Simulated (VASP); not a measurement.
# ScPd3 (Pm-3m) in VASP: notebook, part 2 of 2

VASP 6.6.1.

## 4. Single point, PBE

This run uses another cell than the first one, of 15.76 Å³/atom, 0.979 times its volume.

INCAR reads:

```
PREC = Accurate
ENCUT = 520
EDIFF = 1E-7
ISMEAR = 0
SIGMA = 0.1
LREAL = False
LASPH = True
NELM = 100
ALGO = Normal
ISIF = 2
LWAVE = False
LCHARG = False
GGA = PE
NBANDS = 28
```

KPOINTS reads:

```
Automatic mesh
0
Gamma
  4 4 4
```

POSCAR reads:

```
ScPd3
1.0
    3.9796490000      0.0000000000      0.0000000000
    0.0000000000      3.9796490000      0.0000000000
    0.0000000000      0.0000000000      3.9796490000
Sc Pd
1 3
Direct
    0.0000000000      0.0000000000      0.0000000000
    0.5000000000      0.5000000000      0.0000000000
    0.5000000000      0.0000000000      0.5000000000
    0.0000000000      0.5000000000      0.5000000000
```

Potentials or basis: VASP PAW PBE potentials, release 64 (Sc_sv, Pd).

Run with:

```bash
> cat potpaw_PBE.64/Sc_sv/POTCAR potpaw_PBE.64/Pd/POTCAR > POTCAR
> mpirun -np 1 vasp_std > vasp.out
```

OUTCAR:

```text
PREC = Accurate
   ENCUT = 520
   EDIFF = 1E-7
   ISMEAR = 0
   LREAL = False
   LASPH = True
   NELM = 100
   ISIF = 2
   GGA = PE

 ion  position               nearest neighbor table
   1  0.000  0.000  0.000-   2 2.81   3 2.81   4 2.81   3 2.81   4 2.81   2 2.81   4 2.81   4 2.81
                             2 2.81   3 2.81   3 2.81   2 2.81
   2  0.500  0.500  0.000-   1 2.81   3 2.81   4 2.81   3 2.81   4 2.81   1 2.81   3 2.81   3 2.81
                             1 2.81   4 2.81   4 2.81   1 2.81
   3  0.500  0.000  0.500-   1 2.81   2 2.81   4 2.81   1 2.81   2 2.81   2 2.81   4 2.81   2 2.81
                             1 2.81   4 2.81   1 2.81   4 2.81
   4  0.000  0.500  0.500-   1 2.81   2 2.81   3 2.81   1 2.81   2 2.81   1 2.81   3 2.81   1 2.81
                             2 2.81   3 2.81   2 2.81   3 2.81

  LATTYP: Found a simple cubic cell.
 ALAT       =     3.9796490000

  Lattice vectors:

 A1 = (   3.9796490000,   0.0000000000,   0.0000000000)
 A2 = (   0.0000000000,   3.9796490000,   0.0000000000)
 A3 = (   0.0000000000,   0.0000000000,   3.9796490000)

Analysis of symmetry for initial positions (statically):
=====================================================================
 Subroutine PRICEL returns:
 Original cell was already a primitive cell.

 Routine SETGRP: Setting up the symmetry group for a
 simple cubic supercell.

 Subroutine GETGRP returns: Found 48 space group operations
 (whereof 48 operations were pure point group operations)
 out of a pool of 48 trial point group operations.

The static configuration has the point symmetry O_h .

Analysis of symmetry for dynamics (positions and initial velocities):
=====================================================================
 Subroutine PRICEL returns:
 Original cell was already a primitive cell.

 Routine SETGRP: Setting up the symmetry group for a
 simple cubic supercell.

 Subroutine GETGRP returns: Found 48 space group operations
 (whereof 48 operations were pure point group operations)
 out of a pool of 48 trial point group operations.

The dynamic configuration has the point symmetry O_h .

 Subroutine INISYM returns: Found 48 space group operations
 (whereof 48 operations are pure point group operations),
 and found     1 'primitive' translations

----------------------------------------------------------------------------------------

                                     Primitive cell

  volume of cell :      63.0281

  direct lattice vectors                    reciprocal lattice vectors
     3.979649000  0.000000000  0.000000000     0.251278442  0.000000000  0.000000000
     0.000000000  3.979649000  0.000000000     0.000000000  0.251278442  0.000000000
     0.000000000  0.000000000  3.979649000     0.000000000  0.000000000  0.251278442

  length of vectors
     3.979649000  3.979649000  3.979649000     0.251278442  0.251278442  0.251278442

  position of ions in fractional coordinates (direct lattice)
     0.000000000  0.000000000  0.000000000
     0.500000000  0.500000000  0.000000000
     0.500000000  0.000000000  0.500000000
     0.000000000  0.500000000  0.500000000

  ion indices of the primitive-cell ions
   primitive index   ion index
                 1           1
                 2           2
                 3           3
                 4           4
[... 29 lines left out ...]
  0.000000  0.000000  0.000000      1.000000
  0.250000  0.000000  0.000000      6.000000
  0.500000  0.000000  0.000000      3.000000
  0.250000  0.250000  0.000000     12.000000
  0.500000  0.250000  0.000000     12.000000
  0.500000  0.500000  0.000000      3.000000
  0.250000  0.250000  0.250000      8.000000
  0.500000  0.250000  0.250000     12.000000
  0.500000  0.500000  0.250000      6.000000
  0.500000  0.500000  0.500000      1.000000
   k-points           NKPTS =     10   k-points in BZ     NKDIM =     10   number of bands    NBANDS=     28
   number of dos      NEDOS =    301   number of ions     NIONS =      4
   total plane-waves  NPLWV =  27000
   dimension x,y,z NGX =    30 NGY =   30 NGZ =   30
   dimension x,y,z NGXF=    60 NGYF=   60 NGZF=   60
   ions per type =               1   3
   NGX,Y,Z   is equivalent  to a cutoff of  12.53, 12.53, 12.53 a.u.
   NGXF,Y,Z  is equivalent  to a cutoff of  25.06, 25.06, 25.06 a.u.
 SYSTEM =  unknown system
   PREC   = accura    normal or accurate (medium, high low for compatibility)
   ISTART =      0    job   : 0-new  1-cont  2-samecut
   ICHARG =      2    charge: 1-file 2-atom 10-const
   ISPIN  =      1    spin polarized calculation?
   LNONCOLLINEAR =      F non collinear calculations
   LSORBIT =      F    spin-orbit coupling
   LASPH  =      T    aspherical Exc in radial PAW
   ENCUT  =  520.0 eV  38.22 Ry    6.18 a.u.   7.40  7.40  7.40*2*pi/ulx,y,z
   NELM   =    100;   NELMIN=  2; NELMDL= -5     # of ELM steps
   EDIFF  = 0.1E-06   stopping-criterion for ELM
   LREAL  =      F    real-space projection
   EDIFFG = 0.1E-05   stopping-criterion for IOM
   NSW    =      0    number of steps for IOM
   IBRION =     -1    ionic relax: 0-MD 1-quasi-New 2-CG
   NFREE  =      0    steps in history (QN), initial steepest desc. (CG)
   ISIF   =      2    stress and relaxation
   ISYM   =      2    0-nonsym 1-usesym 2-fastsym
   POTIM  = 0.5000    time-step for ionic-motion
   TEBEG  =    0.0;   TEEND  =   0.0 temperature during run
   PSTRESS=    0.0 pullay stress
   NELECT =      41.0000    total number of electrons
   NUPDOWN=      -1.0000    fix difference up-down
   EMIN   =  10.00;   EMAX   =-10.00  energy-range for DOS
   EFERMI =   0.00;   METHOD = LEGACY
   ISMEAR =     0;   SIGMA  =   0.10  broadening in eV -4-tet -1-fermi 0-gaus
   EFERMI_NEDOS =   21; number of points for ismear=-14 and -15
   IALGO  =     38    algorithm
   IMIX   =      4    mixing-type and parameters
     AMIX     =   0.40;   BMIX     =  1.00
     AMIX_MAG =   1.60;   BMIX_MAG =  1.00
  volume/ion in A,a.u.               =      15.76       106.33
  Fermi-wavevector in a.u.,A,eV,Ry     =   1.418485  2.680548 27.376270  2.012099
  Thomas-Fermi vector in A             =   2.539605
   LORBIT       =      0    0 simple, 1 ext, 2 COOP (PROOUT), +10 PAW based schemes
   GGA     = PE    functional components
   LHFCALC =     F    Hartree Fock is set to
   AEXX    =    0.0000 exact exchange contribution
   IVDW    =     0    specifies the selected vdW correction
   LEPSILON=     F    determine dielectric tensor
   LRPA    =     F    only Hartree local field effects (RPA)
 non-spin polarized calculation
 Gauss-broadening in eV      SIGMA  =   0.10
  energy-cutoff  :      520.00
  volume of cell :       63.03
 maximum number of plane-waves:      1743
 NGX is ok and might be reduce to    30
   NGX = 15   NGY = 15   NGZ = 15

 number of electron      40.9999987 magnetization

 Free energy of the ion-electron system (eV)
  ---------------------------------------------------
  ext. energy  EPLUGINS =         0.00000000
  ---------------------------------------------------
  free energy    TOTEN  =       -25.31675230 eV

  energy without entropy =      -25.30827216  energy(sigma->0) =      -25.31251223

 E-fermi :   8.6370     XC(G=0): -12.5375

 val. band max:        8.5901822155   @ k =   0.5000   0.0000   0.0000
 cond. band min:       8.9046939987   @ k =   0.2500   0.2500   0.0000
 fundamental gap:      0.3145117832
 Fermi energy:         8.6369915595

 k-point     1 :       0.0000    0.0000    0.0000
  band No.  band energies     occupation
      1     -40.8362      2.00000
      2     -19.4622      2.00000
      3     -19.4622      2.00000
      4     -19.4622      2.00000
      5       1.7927      2.00000
      6       3.5542      2.00000
[... 299 lines left out ...]
     27      12.0072      0.00000
     28      12.0072      0.00000

------------------------ aborting loop because EDIFF is reached ----------------------------------------

  FORCE on cell =-STRESS in cart. coord.  units (eV):
  Direction    XX          YY          ZZ          XY          YZ          ZX
  --------------------------------------------------------------------------------------
  -------------------------------------------------------------------------------------
  Total        1.2822796      1.2822796      1.2822796      0.0000000      0.0000000      0.0000000
  in kB       32.5956010     32.5956010     32.5956010      0.0000000      0.0000000      0.0000000
  external PRESSURE =      32.5956010 kB  Pullay stress =       0.0000000 kB

 VOLUME and BASIS-vectors are now :
 -----------------------------------------------------------------------------
  energy-cutoff  :      520.00
  volume of cell :       63.03
      direct lattice vectors                 reciprocal lattice vectors
     3.979649000  0.000000000  0.000000000     0.251278442  0.000000000  0.000000000
     0.000000000  3.979649000  0.000000000     0.000000000  0.251278442  0.000000000
     0.000000000  0.000000000  3.979649000     0.000000000  0.000000000  0.251278442

 POSITION                                       TOTAL-FORCE (eV/Angst)
 -----------------------------------------------------------------------------------
      0.00000      0.00000      0.00000         0.000000      0.000000      0.000000
      1.98982      1.98982      0.00000         0.000000      0.000000      0.000000
      1.98982      0.00000      1.98982         0.000000      0.000000      0.000000
      0.00000      1.98982      1.98982         0.000000      0.000000      0.000000
 -----------------------------------------------------------------------------------
    total drift:                                0.000000      0.000000     -0.000000

  FREE ENERGIE OF THE ION-ELECTRON SYSTEM (eV)
  ---------------------------------------------------
  free  energy   TOTEN  =       -25.3167523011 eV

  energy  without entropy=      -25.3082721629  energy(sigma->0) =      -25.31251223
```

OSZICAR:

```text
N       E                     dE             d eps       ncg     rms          rms(c)
DAV:   1     0.370782162241E+03    0.37078E+03   -0.19328E+04   560   0.153E+03
DAV:   2     0.421440639732E+01   -0.36657E+03   -0.35535E+03   560   0.423E+02
DAV:   3    -0.254878108854E+02   -0.29702E+02   -0.26895E+02   824   0.107E+02
DAV:   4    -0.270764708122E+02   -0.15887E+01   -0.15709E+01   852   0.275E+01
DAV:   5    -0.270863819243E+02   -0.99111E-02   -0.99100E-02   676   0.185E+00    0.123E+01
DAV:   6    -0.255297217855E+02    0.15567E+01   -0.25631E+00   800   0.179E+01    0.522E+00
DAV:   7    -0.253315560853E+02    0.19817E+00   -0.62177E-01   856   0.730E+00    0.168E+00
DAV:   8    -0.253191056844E+02    0.12450E-01   -0.17721E-02   652   0.989E-01    0.746E-01
DAV:   9    -0.253170169664E+02    0.20887E-02   -0.67993E-03   776   0.911E-01    0.140E-01
DAV:  10    -0.253168025419E+02    0.21442E-03   -0.19501E-03   760   0.533E-01    0.472E-02
DAV:  11    -0.253167526304E+02    0.49912E-04   -0.21923E-04   780   0.178E-01    0.618E-03
DAV:  12    -0.253167522931E+02    0.33731E-06   -0.88810E-06   848   0.226E-02    0.326E-03
DAV:  13    -0.253167523011E+02   -0.79986E-08   -0.73527E-07   672   0.820E-03
   1 F= -.25316752E+02 E0= -.25312512E+02  d E =-.848014E-02
```

It took 26 s on 1 thread of Intel Xeon Platinum 8375C at 2.90GHz (Ice Lake), shared host; peak memory 0.17 GiB.

What came out:

```yaml
Free_energy: -25.3168 eV
Pressure: 3.3 GPa
Band_gap_on_the_k_mesh: none (metal or under the smearing width)
```

Levels at points of the mesh, in eV from the Fermi level:
```tsv
k point	band 17	band 18	band 19	band 20	band 21	band 22	band 23	band 24
(0.00, 0.00, 0.00)	-0.49	-0.05	-0.05	-0.05	2.77	2.77	3.16	3.16
(0.50, 0.00, 0.00)	-1.80	-1.69	-1.67	-0.95	-0.05	1.57	1.57	2.15
(0.50, 0.50, 0.00)	-2.05	-2.05	-1.65	-1.47	-0.88	1.91	1.91	2.03
(0.50, 0.50, 0.50)	-0.39	-0.39	-0.39	0.75	0.93	0.93	0.93	2.30
```

Caveat: the k mesh is coarse (spacing up to 0.39 Å⁻¹), so the values aren't converged.

## 5. The runs side by side

```tsv
task	cell	cutoff (eV)	gap on the mesh (eV)	pressure (GPa)
single point	Pm-3m, 16.1 Å³/atom	520	none	0.0
relaxation of cell and atoms	relaxed	600	none	0.0
single point	Pm-3m, 15.76 Å³/atom	520	none	3.3
```

Alike in all rows: level PBE; potentials or basis VASP PAW PBE potentials, release 64 (Sc_sv, Pd); no spin polarisation; k mesh 4 × 4 × 4; smearing gaussian 0.1 eV; the mesh is coarse, so values aren't converged.

Caveats: all runs use coarse meshes.

Absolute energies hang on the potentials; compare differences alone.
